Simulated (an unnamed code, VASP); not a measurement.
# Cross-check of CsSnI3 between VASP and the unnamed code

One calculation is typed for both programs; each brings its own data sets. How far apart do they land? The cell is taken from a series of runs on this material, whose earlier steps may have relaxed, scaled, displaced or heated it; both programs get it as it stands.

Calculated with the unnamed code; plane waves, with VASP 6.6.1 beside it; r2SCAN.

### Step 1. Set-up

It takes space group Pm-3m (No. 221, cubic). Conventional cell: a = 6.206 Å, b = 6.206 Å, c = 6.206 Å, α = 90.00°, β = 90.00°, γ = 90.00°. Cs has 12 I at 4.39 Å nearest. Nearest to I lie 2 Sn at 3.10 Å and 4 Cs at 4.39 Å. Nearest to Sn lie 6 I at 3.10 Å. Farther neighbours and most contacts between anions are not listed.

### Step 2. The unnamed code: single point, r2SCAN

The unnamed code runs on its default PAW (the set named soft_2) files.

A single point takes one fixed geometry, so differences don't come from the geometry; what else differs is listed under the comparison.

File input.yaml:

```yaml
crystal:
  lattice:
    - [6.2057, 0.0, 0.0]
    - [0.0, 6.2057, 0.0]
    - [0.0, 0.0, 6.2057]
  atoms:
    - { symbol: Cs, position: [0.0, 0.0, 0.0] }
    - { symbol: I, position: [0.5, 0.5, 0.0] }
    - { symbol: I, position: [0.5, 0.0, 0.5] }
    - { symbol: I, position: [0.0, 0.5, 0.5] }
    - { symbol: Sn, position: [0.5, 0.5, 0.5] }
kpoints:
  mp_grid: { grid: [4, 4, 4] }
scf:
  occupations: { method: fixed }
hamiltonian:
  xc: r2scan
  pseudopotentials: { kind: paw }
output:
  optics:
    e_range: [0, 20]
    de: 0.05
    sigma: 0.15
    nscf_kmesh: { grid: [4, 4, 4] }
    bands: { spectra_wanted_up_to: 20 }
```

On the command line:

```sh
dft run input.yaml --threads 4 --pin off --max-ram 8192MiB --backend cpu --events-out ev --progress --plain --runs-dir out
```

Numbers of over 12 decimals in the logs are rounded to 6 here.

Log:

```text
Engine: dft, x86_64-unknown-linux-gnu
Pseudopotentials: kind: paw
Pseudopotential: Cs, paw, valence charge 9, recommended cutoff 500 eV (meta_gga), Cs.paw
Pseudopotential: I, paw, valence charge 17, recommended cutoff 500 eV (meta_gga), I.paw
Pseudopotential: Sn, paw, valence charge 14, recommended cutoff 500 eV (meta_gga), Sn.paw
Functional definition: r2SCAN
  parameter k0 = 0.174
  parameter k1 = 0.065
  parameter a1 = 4.9479
  exchange = r2scan_x(k0 = k0, k1 = k1, a1 = a1)
  correlation = r2scan_c
Crystal: 5 atoms, lattice volume = 238.986 Å³
Basis set: ecut = 500 eV, 6043 PW (Γ), exchange–correlation on 192×192×192 points (64 copies of the dense FFT grid, shifted against one another)
Bands: 45, of which v1, the nominal top of the filled ones, is band 37 counted from 1 (36 counted from 0)
Symmetry: 48 space group operations
Space group: Pm-3m (ITA 221), of the structure as read, at distance tolerance 6.2e-5 Å
k-points: 10 of 64
Non-local potential: Cs, projectors of the file, l = 0: 3, l = 1: 2, l = 2: 2, l = 3: 2
Non-local potential: I, projectors of the file, l = 0: 2, l = 1: 2, l = 2: 2, l = 3: 2
Non-local potential: Sn, projectors of the file, l = 0: 2, l = 1: 2, l = 2: 2, l = 3: 2
PAW form: soft (Blöchl's): semilocal exchange-correlation on the pseudo side does not see the compensation charge
PAW frozen core: Cs, regenerated for the run's functional (the file was generated under x = pbe(κ = 0.804, μ = 0.219515), c = pbe(β = 0.066725))
PAW frozen core: I, regenerated for the run's functional (the file was generated under x = pbe(κ = 0.804, μ = 0.219515), c = pbe(β = 0.066725))
PAW frozen core: Sn, regenerated for the run's functional (the file was generated under x = pbe(κ = 0.804, μ = 0.219515), c = pbe(β = 0.066725))
PAW one-centre angular grid: Cs, 302 points (default); XC on 160 Gauss nodes
PAW one-centre angular grid: I, 590 points (default); XC on 160 Gauss nodes
PAW one-centre angular grid: Sn, 590 points (default); XC on 249 of its mesh's 2787 points in the sphere
Initial density: superposition of atomic densities (neutral atoms: chi_scale 0, normalization atom), corrected by the library's trained network
Initial wavefunctions: pseudopotential atomic-orbital guess
Functional: x = r2scan, c = r2scan; τ floored in thin density (d = 2e-4 eV/Å³)
SCF iter   1: F=—  HF=-34313.818447 eV  |F-HF|=—  |Δ(HF+E_count)|=         —  Δρ=2.73e-3  dr2=1.83e-2  dr2_τ=2.08e-3  ethr=1.77e-3  ⟨swp⟩=5.9  Hψ=1600  notcnv=0  defer=50
preconditioner: auto → Resta (q_TF=auto, 2.244 Å⁻¹)  ε∞=2.7  [insulator: Δε(μ)=0.390 eV  Ē_g=10.310 eV  n_scr=32 (ndim 8)  ℏωp=13.6 eV  f_vac=0.142  ε∞_Penn≈2.7]
SCF iter   2: F=—  HF=-34313.836138 eV  |F-HF|=—  |Δ(HF+E_count)|=   1.77e-2  Δρ=1.36e-3  dr2=6.02e-3  dr2_τ=1.23e-4  ethr=2.48e-5  ⟨swp⟩=3.0  Hψ=792  notcnv=0  defer=58
SCF iter   3: F=—  HF=-34313.835541 eV  |F-HF|=—  |Δ(HF+E_count)|=   5.97e-4  Δρ=3.54e-4  dr2=2.03e-4  dr2_τ=1.37e-5  ethr=8.14e-6  ⟨swp⟩=3.0  Hψ=971  notcnv=0  defer=58
SCF iter   4: F=—  HF=-34313.835514 eV  |F-HF|=—  |Δ(HF+E_count)|=   2.73e-5  Δρ=1.06e-4  dr2=2.08e-5  dr2_τ=9.62e-7  ethr=2.75e-7  ⟨swp⟩=2.0  Hψ=661  notcnv=0  defer=58
SCF iter   5: F=—  HF=-34313.835535 eV  |F-HF|=—  |Δ(HF+E_count)|=   2.14e-5  Δρ=2.34e-5  dr2=1.90e-6  dr2_τ=2.74e-8  ethr=2.81e-8  ⟨swp⟩=2.0  Hψ=639  notcnv=0  defer=58
SCF iter   6: F=—  HF=-34313.835510 eV  |F-HF|=—  |Δ(HF+E_count)|=   2.47e-5  Δρ=5.18e-6  dr2=8.23e-8  dr2_τ=2.22e-9  ethr=2.56e-9  ⟨swp⟩=2.0  Hψ=657  notcnv=0  defer=58
SCF iter   7: F=—  HF=-34313.835510 eV  |F-HF|=—  |Δ(HF+E_count)|=   3.87e-8  Δρ=6.69e-7  dr2=2.04e-9  dr2_τ=5.06e-11  ethr=1.11e-10  ⟨swp⟩=2.0  Hψ=639  notcnv=0  defer=58
SCF iter   8: F=—  HF=-34313.835510 eV  |F-HF|=—  |Δ(HF+E_count)|=   1.82e-9  Δρ=1.70e-7  dr2=9.22e-11  dr2_τ=1.96e-12  ethr=2.76e-12  ⟨swp⟩=2.0  Hψ=649  notcnv=0  defer=58
SCF iter   9: F=-34313.835510 eV  HF=-34313.835510 eV  |F-HF|=7.28e-12  |Δ(HF+E_count)|=  1.38e-10  Δρ=3.57e-8  dr2=2.62e-12  dr2_τ=6.15e-14  ethr=1.00e-12  ⟨swp⟩=15.2  Hψ=2285  notcnv=0
SCF 1 converged in 9 iterations: F = -34313.835510 eV  dr2 = 2.62e-12
  greatest PAW one-centre occupation: 0.999 electrons in one spin orbital (limit 2), on the I atom at site 1 (counted from 0), in its partial waves of l = 2
NSCF: frozen V_eff on 10 k-points
output.optics: what the bands over the 137 summed would add to eps1, eps2 and the energy-loss function is held between a lower and an upper bound (7 Lanczos steps). eps1, eps2 and their loss function (loss_summed_bands) are given on every row as the summed bands alone make them. Along an axis, on a row where the two bounds hold the loss function to about 1 % of the greater of itself and 0.5 % of |1/eps|, its cell (loss_completed) is given, with the completed eps1 and eps2 that it is formed of (a cell that is left empty reads nan in the table and null in the record). The two bounds hold it so along every axis on all 401 rows up to 20.000 eV. [rest of the remark cut]
SCF converged after 9 iterations
Free energy (F): -34313.835510 eV
Harris-Foulkes:  -34313.835510 eV  (|F-HF|=7.28e-12)
Internal energy: -34313.835510 eV  (E = F + TS)
E sigma→0 (E₀):  -34313.835510 eV
Fermi energy:    5.260304 eV
--- Per-component energies (eV) ---
  E_band       = -1483.298940
  E_kinetic    = 891.920619
  E_local      = -8812.168929  (includes V_loc(G=0)·N_el)
  E_nonlocal   = -275.929039
  E_hartree    = 4497.906047
  E_xc         = -901.027425
  E_vxc        = -662.400927  (∫ρ·V_xc dr)
  E_paw        = -23763.978478  (= ΣΔE_a)
  E_vpaw       = -1658.808216  (= ΣTr[D̂ρ^β])
  E_aug_tail   = -0.000082  (compensation charges beyond the density's cutoff)
  E_vtau       = 38.275689  (kinetic-family band-sum trace: ∫τ·v_τ [+ j·A + Jᵃ·Aᵃ] dr)
  E_ewald      = -5951.562581
  E_core_change = 1.004358  (= ΣΔE_core)
  E_smearing   = -0.000000  (= −TS)
  E_closure    = -0.000000  (closes the sum)
  Σ components = -34313.835510   (vs F -34313.835510, Δ=0.00e0)
--- Band table (eV; the first three rows and the last of 10) ---
  k-point 0: bands = [... 33 lower, 2.6274, 2.7880, 2.7880, 2.7880, 7.7761, 8.5530, 8.5530, 8.9486, ... 4 higher]
  k-point 1: bands = [... 33 lower, 2.5453, 2.7129, 2.7129, 2.8215, 8.2532, 8.4006, 8.9295, 9.0577, ... 4 higher]
  k-point 2: bands = [... 33 lower, 2.4680, 2.6661, 2.6661, 3.5121, 6.4229, 9.3219, 9.4287, 9.7423, ... 4 higher]
  k-point 9: bands = [... 33 lower, 3.2441, 3.2441, 3.2441, 5.2603, 5.6828, 5.6828, 5.6828, 8.5854, ... 4 higher]
```

It took 50 s on 4 threads of AMD EPYC 9R14 (Zen 4), shared host; peak memory 2.5 GiB.

Reading the cycles: dr2 is the Hartree energy of the density residual (eV), the measure of convergence; HF is the Harris–Foulkes estimate of the energy, which meets the free energy F at convergence.

### Step 3. VASP: single point, r2SCAN

The same cell, functional and mesh now go to VASP, with its own data sets.

Lines of VASP's logs that name or quote its potential files are left out.

File INCAR:

```
SYSTEM = CsSnI3
ALGO = Normal
EDIFF = 1E-6
ENCUT = 520
ISIF = 2
ISMEAR = 0
LASPH = .TRUE.
LCHARG = .FALSE.
LMIXTAU = .TRUE.
LREAL = .FALSE.
LWAVE = .FALSE.
METAGGA = R2SCAN
NBANDS = 30
NELM = 80
PREC = Accurate
SIGMA = 0.01
```

File POSCAR:

```
CsSnI3
1.0
    6.2057000000      0.0000000000      0.0000000000
    0.0000000000      6.2057000000      0.0000000000
    0.0000000000      0.0000000000      6.2057000000
Cs I Sn
1 3 1
Direct
    0.0000000000      0.0000000000      0.0000000000
    0.5000000000      0.5000000000      0.0000000000
    0.5000000000      0.0000000000      0.5000000000
    0.0000000000      0.5000000000      0.5000000000
    0.5000000000      0.5000000000      0.5000000000
```

File KPOINTS:

```
k-points
0
G
  4 4 4
  0 0 0
```

Potentials, in the order of the species: Cs_sv, I and Sn_d (PBE family, release 64).

On the command line:

```sh
mpirun -np 1 vasp_std > vasp.out
```

Log:

```text
[banner, memory and clock lines left out]
POSCAR found type information on POSCAR CsI Sn
 POSCAR found :  3 types and       5 ions
|                                                                             |
|                                                                             |
|     You enforced a specific xc type in the INCAR file but a different       |
|     [... a line on the potential file left out ...]
|     I HOPE YOU KNOW WHAT YOU ARE DOING!                                     |
|                                                                             |

 LDA part: xc-table for (None), standard interpolation
 POSCAR, INCAR and KPOINTS ok, starting setup
 FFT: planning ... GRIDC
 FFT: planning ... GRID_SOFT
 FFT: planning ... GRID
 WAVECAR not read
 entering main loop
N       E                     dE             d eps       ncg     rms          rms(c)
DAV:   1     0.232309543307E+03    0.23231E+03   -0.18600E+04   600   0.138E+03
DAV:   2    -0.897628836564E+02   -0.32207E+03   -0.30755E+03   692   0.284E+02
DAV:   3    -0.134387292111E+03   -0.44624E+02   -0.44244E+02   696   0.119E+02
DAV:   4    -0.136340765178E+03   -0.19535E+01   -0.19411E+01   762   0.286E+01
DAV:   5    -0.136394480178E+03   -0.53715E-01   -0.53707E-01   896   0.465E+00    0.477E+00
DAV:   6    -0.132282017741E+03    0.41125E+01   -0.12684E+00   712   0.103E+01    0.393E+00
DAV:   7    -0.127050702654E+03    0.52313E+01   -0.14624E+00   642   0.614E+00    0.148E+00
DAV:   8    -0.128060595559E+03   -0.10099E+01   -0.44855E-01   668   0.375E+00    0.379E-01
DAV:   9    -0.128584587142E+03   -0.52399E+00   -0.21700E-01   646   0.266E+00    0.564E-01
DAV:  10    -0.128497054468E+03    0.87533E-01   -0.22936E-01   612   0.398E+00    0.460E-01
DAV:  11    -0.128395923412E+03    0.10113E+00   -0.68297E-02   612   0.218E+00    0.151E-01
DAV:  12    -0.128594251516E+03   -0.19833E+00   -0.25062E-01   600   0.385E+00    0.293E-01
DAV:  13    -0.128599265741E+03   -0.50142E-02   -0.17128E-02   636   0.946E-01    0.125E-01
DAV:  14    -0.128624556631E+03   -0.25291E-01   -0.98659E-03   636   0.781E-01    0.617E-02
[...]
DAV:  18    -0.128626823097E+03   -0.41020E-03   -0.59406E-04   644   0.188E-01    0.135E-02
DAV:  19    -0.128626838375E+03   -0.15278E-04   -0.24933E-05   730   0.293E-02    0.189E-02
DAV:  20    -0.128626836477E+03    0.18975E-05   -0.20759E-05   636   0.376E-02    0.148E-02
DAV:  21    -0.128626824435E+03    0.12043E-04   -0.16849E-05   728   0.349E-02    0.157E-02
DAV:  22    -0.128626842215E+03   -0.17780E-04   -0.22019E-05   630   0.420E-02    0.170E-02
DAV:  23    -0.128626852860E+03   -0.10645E-04   -0.12510E-05   630   0.300E-02    0.299E-03
DAV:  24    -0.128626854462E+03   -0.16021E-05   -0.12160E-06   486   0.647E-03    0.199E-03
DAV:  25    -0.128626854612E+03   -0.14960E-06   -0.41972E-07   438   0.516E-03
   1 F= -.12862685E+03 E0= -.12862685E+03  d E =-.407341E-17
```

From OUTCAR (step 3):

```text
 ion  position               nearest neighbor table
   1  0.000  0.000  0.000-
   2  0.500  0.500  0.000-   5 3.10   5 3.10
   3  0.500  0.000  0.500-   5 3.10   5 3.10
   4  0.000  0.500  0.500-   5 3.10   5 3.10
   5  0.500  0.500  0.500-   2 3.10   3 3.10   4 3.10   2 3.10   3 3.10   4 3.10

----------------------------------------------------------------------------------------

  volume of cell :     238.9859

  direct lattice vectors                    reciprocal lattice vectors
     6.205700000  0.000000000  0.000000000     0.161142176  0.000000000  0.000000000
     0.000000000  6.205700000  0.000000000     0.000000000  0.161142176  0.000000000
     0.000000000  0.000000000  6.205700000     0.000000000  0.000000000  0.161142176

 Following reciprocal coordinates:
            Coordinates               Weight
  0.000000  0.000000  0.000000      1.000000
  0.250000  0.000000  0.000000      6.000000
  0.500000  0.000000  0.000000      3.000000
  0.250000  0.250000  0.000000     12.000000
  0.500000  0.250000  0.000000     12.000000
  0.500000  0.500000  0.000000      3.000000
  0.250000  0.250000  0.250000      8.000000
  0.500000  0.250000  0.250000     12.000000
  0.500000  0.500000  0.250000      6.000000
  0.500000  0.500000  0.500000      1.000000
   k-points           NKPTS =     10   k-points in BZ     NKDIM =     10   number of bands    NBANDS=     30
   number of dos      NEDOS =    301   number of ions     NIONS =      5
   total plane-waves  NPLWV = 110592
   dimension x,y,z NGX =    48 NGY =   48 NGZ =   48
   dimension x,y,z NGXF=    96 NGYF=   96 NGZF=   96
   ions per type =               1   3   1
   NGX,Y,Z   is equivalent  to a cutoff of  12.86, 12.86, 12.86 a.u.
   NGXF,Y,Z  is equivalent  to a cutoff of  25.72, 25.72, 25.72 a.u.
 SYSTEM =  CsSnI3
[...]
1     -20.2777      2.00000
      2     -20.1213      2.00000
      3     -20.1204      2.00000
      4     -20.0950      2.00000
      5     -20.0949      2.00000
      6     -20.0949      2.00000
      7     -10.8979      2.00000
      8     -10.4138      2.00000
      9     -10.3408      2.00000
     10      -6.6973      2.00000
     11      -6.6932      2.00000
     12      -6.6869      2.00000
     13      -4.6928      2.00000
     14      -2.0927      2.00000
     15      -1.4127      2.00000
     16      -0.8955      2.00000
     17      -0.2268      2.00000
     18       0.0599      2.00000
     19       0.1696      2.00000
     20       0.2284      2.00000
     21       0.5122      2.00000
     22       0.5162      2.00000
     23       5.6273      0.00000
     24       5.8484      0.00000
     25       6.3948      0.00000
     26       6.7986      0.00000
     27       6.9451      0.00000
     28       7.0213      0.00000
     29       7.3215      0.00000
     30       7.6186      0.00000

 k-point     5 :       0.5000    0.2500    0.0000
  band No.  band energies     occupation
      1     -20.2774      2.00000
      2     -20.1211      2.00000
      3     -20.1196      2.00000
      4     -20.0950      2.00000
      5     -20.0950      2.00000
      6     -20.0949      2.00000
      7     -10.7659      2.00000
      8     -10.5336      2.00000
      9     -10.3591      2.00000
     10      -6.6948      2.00000
     11      -6.6900      2.00000
     12      -6.6887      2.00000
     13      -5.0140      2.00000
     14      -2.0196      2.00000
     15      -1.1409      2.00000
     16      -0.7272      2.00000
     17      -0.1649      2.00000
     18      -0.0527      2.00000
     19       0.0895      2.00000
     20       0.2002      2.00000
     21       0.5449      2.00000
     22       1.3011      2.00000
     23       3.8738      0.00000
     24       5.6372      0.00000
     25       7.1016      0.00000
     26       7.2216      0.00000
     27       7.3267      0.00000
     28       7.4415      0.00000
     29       7.6700      0.00000
     30       8.1308      0.00000

 k-point     6 :       0.5000    0.5000    0.0000
  band No.  band energies     occupation
      1     -20.2773      2.00000
      2     -20.1208      2.00000
      3     -20.1190      2.00000
      4     -20.0951      2.00000
      5     -20.0950      2.00000
      6     -20.0950      2.00000
      7     -10.5859      2.00000
      8     -10.5341      2.00000
      9     -10.5341      2.00000
     10      -6.6966      2.00000
     11      -6.6966      2.00000
     12      -6.6871      2.00000
     13      -5.3362      2.00000
     14      -1.9321      2.00000
     15      -0.9052      2.00000
     16      -0.1430      2.00000
     17      -0.1430      2.00000
     18      -0.0857      2.00000
     19      -0.0857      2.00000
     20       0.0126      2.00000
     21       0.8226      2.00000
     22       1.9862      2.00000
     23       3.6996      0.00000
     24       3.6996      0.00000
     25       7.0498      0.00000
     26       7.4129      0.00000
     27       7.5702      0.00000
     28       8.0625      0.00000
     29       8.3746      0.00000
     30       8.3813      0.00000

 k-point     7 :       0.2500    0.2500    0.2500
  band No.  band energies     occupation
      1     -20.2775      2.00000
      2     -20.1204      2.00000
      3     -20.1204      2.00000
      4     -20.0950      2.00000
      5     -20.0950      2.00000
      6     -20.0950      2.00000
      7     -10.8236      2.00000
      8     -10.4105      2.00000
      9     -10.4105      2.00000
     10      -6.7018      2.00000
     11      -6.7018      2.00000
     12      -6.6835      2.00000
     13      -5.1247      2.00000
     14      -1.3411      2.00000
     15      -1.3411      2.00000
     16      -0.8206      2.00000
     17      -0.3106      2.00000
     18      -0.3106      2.00000
     19       0.4781      2.00000
     20       0.5017      2.00000
     21       0.5017      2.00000
     22       0.5082      2.00000
     23       5.4722      0.00000
     24       5.4722      0.00000
     25       5.8039      0.00000
     26       6.5581      0.00000
     27       6.9617      0.00000
     28       6.9617      0.00000
     29       7.7975      0.00000
     30       8.0517      0.00000

------------------------ aborting loop because EDIFF is reached ----------------------------------------

  FORCE on cell =-STRESS in cart. coord.  units (eV):
  Direction    XX          YY          ZZ          XY          YZ          ZX
  --------------------------------------------------------------------------------------
  augment    67.56628    67.56628    67.56628     0.00000    -0.00000     0.00000
  -------------------------------------------------------------------------------------
  Total        0.4838131      0.4838131      0.4838131     -0.0000000      0.0000000      0.0000000
  in kB        3.2435148      3.2435148      3.2435148     -0.0000000      0.0000000      0.0000000
  external PRESSURE =       3.2435148 kB  Pullay stress =       0.0000000 kB

 VOLUME and BASIS-vectors are now :
 -----------------------------------------------------------------------------
  energy-cutoff  :      520.00
  volume of cell :      238.99
      direct lattice vectors                 reciprocal lattice vectors
     6.205700000  0.000000000  0.000000000     0.161142176  0.000000000  0.000000000
     0.000000000  6.205700000  0.000000000     0.000000000  0.161142176  0.000000000
     0.000000000  0.000000000  6.205700000     0.000000000  0.000000000  0.161142176

 POSITION                                       TOTAL-FORCE (eV/Angst)
 -----------------------------------------------------------------------------------
      0.00000      0.00000      0.00000         0.000000      0.000000      0.000000
      3.10285      3.10285      0.00000         0.000000      0.000000      0.000000
      3.10285      0.00000      3.10285         0.000000      0.000000      0.000000
      0.00000      3.10285      3.10285         0.000000      0.000000      0.000000
      3.10285      3.10285      3.10285         0.000000      0.000000      0.000000
 -----------------------------------------------------------------------------------
    total drift:                                0.000000     -0.000000     -0.000000

  FREE ENERGIE OF THE ION-ELECTRON SYSTEM (eV)
  ---------------------------------------------------
  free  energy   TOTEN  =      -128.6268546115 eV

  energy  without entropy=     -128.6268546115  energy(sigma->0) =     -128.62685461

[... 3 further parts left out ...]
```

The run ends at a pressure of 0.32 GPa.

### Step 4. Differences

Known differences besides the potentials themselves: VASP keeps PBE cores, the unnamed code makes them for the functional; fixed occupations in the unnamed code, narrow Gaussian smearing in VASP; the data sets hold 74 valence electrons in the unnamed code (on its default PAW (the set named soft_2) files) and 44 in VASP; the cutoff is 500 eV in the unnamed code and 520 eV in VASP. Total energies have different zeros and are not compared.

Both answers:

```tsv
quantity	unnamed code	VASP	difference
gap on the k mesh (eV)	0.422	0.421	+0.001
```

A gap on the mesh is an upper bound, since the band edges may lie between its points.

### Step 5. Results

```json
{
 "difference in gap on the k mesh (single point, r2SCAN)": "0.0011 eV"
}
```

What this shows: The difference in gap on the k mesh is 0.0011 eV (single point, r2SCAN), within the 0.08 eV picked in this series as the mark of a large difference. The data sets hold unlike numbers of valence electrons (74 in the unnamed code and 44 in VASP), so part of the differences may come from the potentials. Such differences can come from data sets, numerical settings and the points named under the comparisons, not from the functional's error against experiment.

[Lines on the potential files, build, host, timing and source positions are cut from VASP's logs without a mark.]

[Logs are printed without paths, hosts, clocks, repeated set-up lines and the standing remarks that a program may print on its own settings, such as how far it seeks lower states.]

[Hosts, paths, dates, database ids (printed as entryN), source tags and the programs' standing remarks are cut or masked in the printed files.]

[VASP runs that did not converge can be left out without a line of their own.]
